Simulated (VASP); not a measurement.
**Shielding tensors and field gradients of CaF2 (Fluorite)**

Wanted: the shieldings and field gradients at the nuclei of CaF2 (Fluorite). The cell is of the fluorite type, one of the forms listed for this formula, which need not be the common one. The start is a cell from a database of measured crystal structures.

Main program and level: VASP 6.6.1; PBE; plane waves and PAW (Ca_sv, F), in the first sound run; inputs show where later runs differ.

**1. Set-up**

Symmetry: Fm-3m, No. 225, cubic system. Conventional cell: a = 5.462 Å, b = 5.462 Å, c = 5.462 Å, α = 90.00°, β = 90.00°, γ = 90.00°. Ca has 8 F at 2.37 Å nearest. Nearest to F lie 4 Ca at 2.37 Å. Farther neighbours and most contacts between anions are not listed.

As a file:

```cif
data_structure
_symmetry_space_group_name_H-M 'Fm-3m'
_symmetry_Int_Tables_number 225
_cell_length_a 5.4620
_cell_length_b 5.4620
_cell_length_c 5.4620
_cell_angle_alpha 90.000
_cell_angle_beta 90.000
_cell_angle_gamma 90.000
_cell_volume 162.95
loop_
_atom_site_label
_atom_site_type_symbol
_atom_site_symmetry_multiplicity
_atom_site_Wyckoff_symbol
_atom_site_fract_x
_atom_site_fract_y
_atom_site_fract_z
_atom_site_occupancy
Ca1 Ca 4 a 0.00000 0.00000 0.00000 1
F1 F 8 c 0.25000 0.25000 0.75000 1
```

**2. Ground state**

The next steps need an insulator, so the gap is checked first.

INCAR reads:

```
SYSTEM = CaF2
PREC = Accurate
ENCUT = 520
EDIFF = 1E-07
NELM = 100
ISMEAR = 0
SIGMA = 0.01
LREAL = .FALSE.
ALGO = Normal
GGA = PE
NBANDS = 18
LORBIT = 11
LWAVE = .FALSE.
LCHARG = .FALSE.
KPAR = 2
```

POSCAR reads:

```
CaF2
1.0
    0.0000000000      2.7310000000      2.7310000000
    2.7310000000      0.0000000000      2.7310000000
    2.7310000000      2.7310000000      0.0000000000
Ca F
1 2
Direct
    0.0000000000      0.0000000000      0.0000000000
    0.7500000000      0.7500000000      0.7500000000
    0.2500000000      0.2500000000      0.2500000000
```

KPOINTS reads:

```
Automatic mesh
0
Gamma
6 6 6
0 0 0
```

Potentials, in the order of the species: Ca_sv and F (PBE family, release 64).

Launch:

```
mpirun -np 2 vasp_std
```

Log:

```text
[banner, memory and clock lines left out]
running    2 mpi-ranks, on    1 nodes
 distrk:  each k-point on    1 cores,    2 groups
 distr:  one band on    1 cores,    1 groups

 POSCAR found type information on POSCAR CaF
 POSCAR found :  2 types and       3 ions
 LDA part: xc-table for (Slater+PW92), standard interpolation
 POSCAR, INCAR and KPOINTS ok, starting setup
 FFT: planning ... GRIDC
 FFT: planning ... GRID_SOFT
 FFT: planning ... GRID
 WAVECAR not read
 entering main loop
       N       E                     dE             d eps       ncg     rms          rms(c)
DAV:   1     0.221803229434E+03    0.22180E+03   -0.13833E+04   576   0.136E+03
DAV:   2    -0.764673669467E+01   -0.22945E+03   -0.22563E+03   742   0.361E+02
DAV:   3    -0.182629292744E+02   -0.10616E+02   -0.10596E+02   626   0.832E+01
DAV:   4    -0.186289433098E+02   -0.36601E+00   -0.36576E+00   912   0.125E+01
DAV:   5    -0.186328457942E+02   -0.39025E-02   -0.39024E-02   648   0.139E+00    0.802E+00
DAV:   6    -0.173035242404E+02    0.13293E+01   -0.60593E+00   608   0.170E+01    0.305E+00
DAV:   7    -0.173055666507E+02   -0.20424E-02   -0.14981E-01   696   0.358E+00    0.170E+00
DAV:   8    -0.173245987905E+02   -0.19032E-01   -0.39238E-02   672   0.215E+00    0.185E-01
DAV:   9    -0.173280181265E+02   -0.34193E-02   -0.77628E-03   706   0.640E-01    0.136E-01
DAV:  10    -0.173287440520E+02   -0.72593E-03   -0.14715E-03   660   0.303E-01    0.171E-02
DAV:  11    -0.173287671703E+02   -0.23118E-04   -0.62067E-05   716   0.660E-02    0.118E-02
DAV:  12    -0.173287719623E+02   -0.47920E-05   -0.16178E-05   746   0.385E-02    0.382E-03
DAV:  13    -0.173287717805E+02    0.18178E-06   -0.40250E-06   702   0.174E-02    0.453E-03
DAV:  14    -0.173287716001E+02    0.18038E-06   -0.19226E-06   592   0.964E-03    0.419E-04
DAV:  15    -0.173287716220E+02   -0.21883E-07   -0.22849E-08   482   0.165E-03
   1 F= -.17328772E+02 E0= -.17328772E+02  d E =-.244234E-17
```

Run time: 16 s. Hardware: 2 MPI ranks of AMD EPYC 7R43, shared host; peak memory 0.27 GiB; 31 s of CPU time.

Lines that name or quote the potential files are left out of all logs, and their timing lines are given in words.

Parts of OUTCAR (step 2):

```text
ion  position               nearest neighbor table
   1  0.000  0.000  0.000-   2 2.37   2 2.37   2 2.37   2 2.37   3 2.37   3 2.37   3 2.37   3 2.37

  LATTYP: Found a face centered cubic cell.
 ALAT       =     5.4620000000

 Subroutine GETGRP returns: Found 48 space group operations
 (whereof 48 operations were pure point group operations)

The static configuration has the point symmetry O_h .

 Found     16 irreducible k-points:

   k-points           NKPTS =     16   k-points in BZ     NKDIM =     16   number of bands    NBANDS=     18

   dimension x,y,z NGX =    30 NGY =   30 NGZ =   30
   dimension x,y,z NGXF=    60 NGYF=   60 NGZF=   60

   ENCUT  =  520.0 eV  38.22 Ry    6.18 a.u.   7.18  7.18  7.18*2*pi/ulx,y,z

   NELECT =      24.0000    total number of electrons

 k-points in reciprocal lattice and weights: Automatic mesh
   0.00000000  0.00000000  0.00000000       0.005
   0.16666667  0.00000000  0.00000000       0.037
   0.33333333  0.00000000  0.00000000       0.037
   0.50000000  0.00000000  0.00000000       0.019
   0.16666667  0.16666667  0.00000000       0.028
   0.33333333  0.16666667  0.00000000       0.111
   0.50000000  0.16666667  0.00000000       0.111
  -0.33333333  0.16666667  0.00000000       0.111
  -0.16666667  0.16666667  0.00000000       0.056
[...]
-0.33333333  0.33333333  0.16666667       0.111
  -0.33333333  0.50000000  0.16666667       0.056

 average (electrostatic) potential at core
       1 -45.8274       2 -76.8392       3 -76.8392

 E-fermi :  -0.9119

 k-point     1 :       0.0000    0.0000    0.0000
  band No.  band energies     occupation
    ...
      8      -3.0773      2.00000
      9      -3.0773      2.00000
     10      -1.2239      2.00000
     11      -1.2239      2.00000
     12      -1.2239      2.00000
     13       6.3101      0.00000
     14       8.1962      0.00000
     15       8.1962      0.00000
     16      10.2585      0.00000
     17      10.2585      0.00000
    ...

 k-point     2 :       0.1667    0.0000    0.0000
  band No.  band energies     occupation
    ...
      8      -2.9555      2.00000
      9      -2.8605      2.00000
     10      -1.5231      2.00000
     11      -1.3468      2.00000
     12      -1.3468      2.00000
     13       6.9841      0.00000
     14       8.2518      0.00000
     15       8.2518      0.00000
     16      10.0200      0.00000
     17      10.1904      0.00000
    ...

 k-point     3 :       0.3333    0.0000    0.0000
  band No.  band energies     occupation
    ...
      8      -2.6713      2.00000
      9      -2.4411      2.00000
     10      -2.0142      2.00000
     11      -1.6220      2.00000
     12      -1.6220      2.00000
     13       8.1937      0.00000
     14       8.3602      0.00000
     15       8.3602      0.00000
     16       9.8267      0.00000
     17      10.0545      0.00000
    ...

  Total        0.6279211      0.6279211      0.6279211      0.0000000      0.0000000     -0.0000000
  in kB       24.6956554     24.6956554     24.6956554      0.0000000      0.0000000     -0.0000000
  external PRESSURE =      24.6956554 kB  Pullay stress =       0.0000000 kB

  energy-cutoff  :      520.00
  volume of cell :       40.74
      direct lattice vectors                 reciprocal lattice vectors
     0.000000000  2.731000000  2.731000000    -0.183083120  0.183083120  0.183083120
     2.731000000  0.000000000  2.731000000     0.183083120 -0.183083120  0.183083120
     2.731000000  2.731000000  0.000000000     0.183083120  0.183083120 -0.183083120

 POSITION                                       TOTAL-FORCE (eV/Angst)
 -----------------------------------------------------------------------------------
      0.00000      0.00000      0.00000         0.000000      0.000000      0.000000
      4.09650      4.09650      4.09650         0.000000      0.000000      0.000000
      1.36550      1.36550      1.36550        -0.000000     -0.000000     -0.000000
 -----------------------------------------------------------------------------------
    total drift:                                0.000000     -0.000000      0.000000

  FREE ENERGIE OF THE ION-ELECTRON SYSTEM (eV)
  ---------------------------------------------------
  free  energy   TOTEN  =       -17.3287716220 eV

  energy  without entropy=      -17.3287716220  energy(sigma->0) =      -17.32877162

 total charge
# of ion       s       p       d       tot
------------------------------------------
    1        2.021   5.870   0.216   8.107
    2        1.734   4.391   0.000   6.124
    3        1.734   4.391   0.000   6.124
--------------------------------------------------
tot          5.488  14.652   0.216  20.356

[... 3 further parts left out ...]
```

The gap is read on the k-mesh alone, so it is an upper bound where the band edges lie off the mesh.

Numbers from this step:

- free energy (TOTEN): -17.33 eV
- Fermi energy: -0.9119 eV
- pressure: 2.470 GPa
- gap on the k-mesh: 7.278 eV
- least direct gap on the k-mesh: 7.534 eV

The cell has a gap of 7.28 eV on this mesh and a pressure of +2.5 GPa, which holds the misfit of the given cell and coordinates with this functional, and any error of cutoff, mesh and data sets.

(Continued in part 2 of 3.)

[Lines on the potential files, build, host, timing and source positions are cut from VASP's logs without a mark.]

[Logs are printed without paths, hosts, clocks, repeated set-up lines and the standing remarks that a program may print on its own settings, such as how far it seeks lower states.]

[Hosts, paths, dates, database ids (printed as entryN), source tags and the programs' standing remarks are cut or masked in the printed files.]
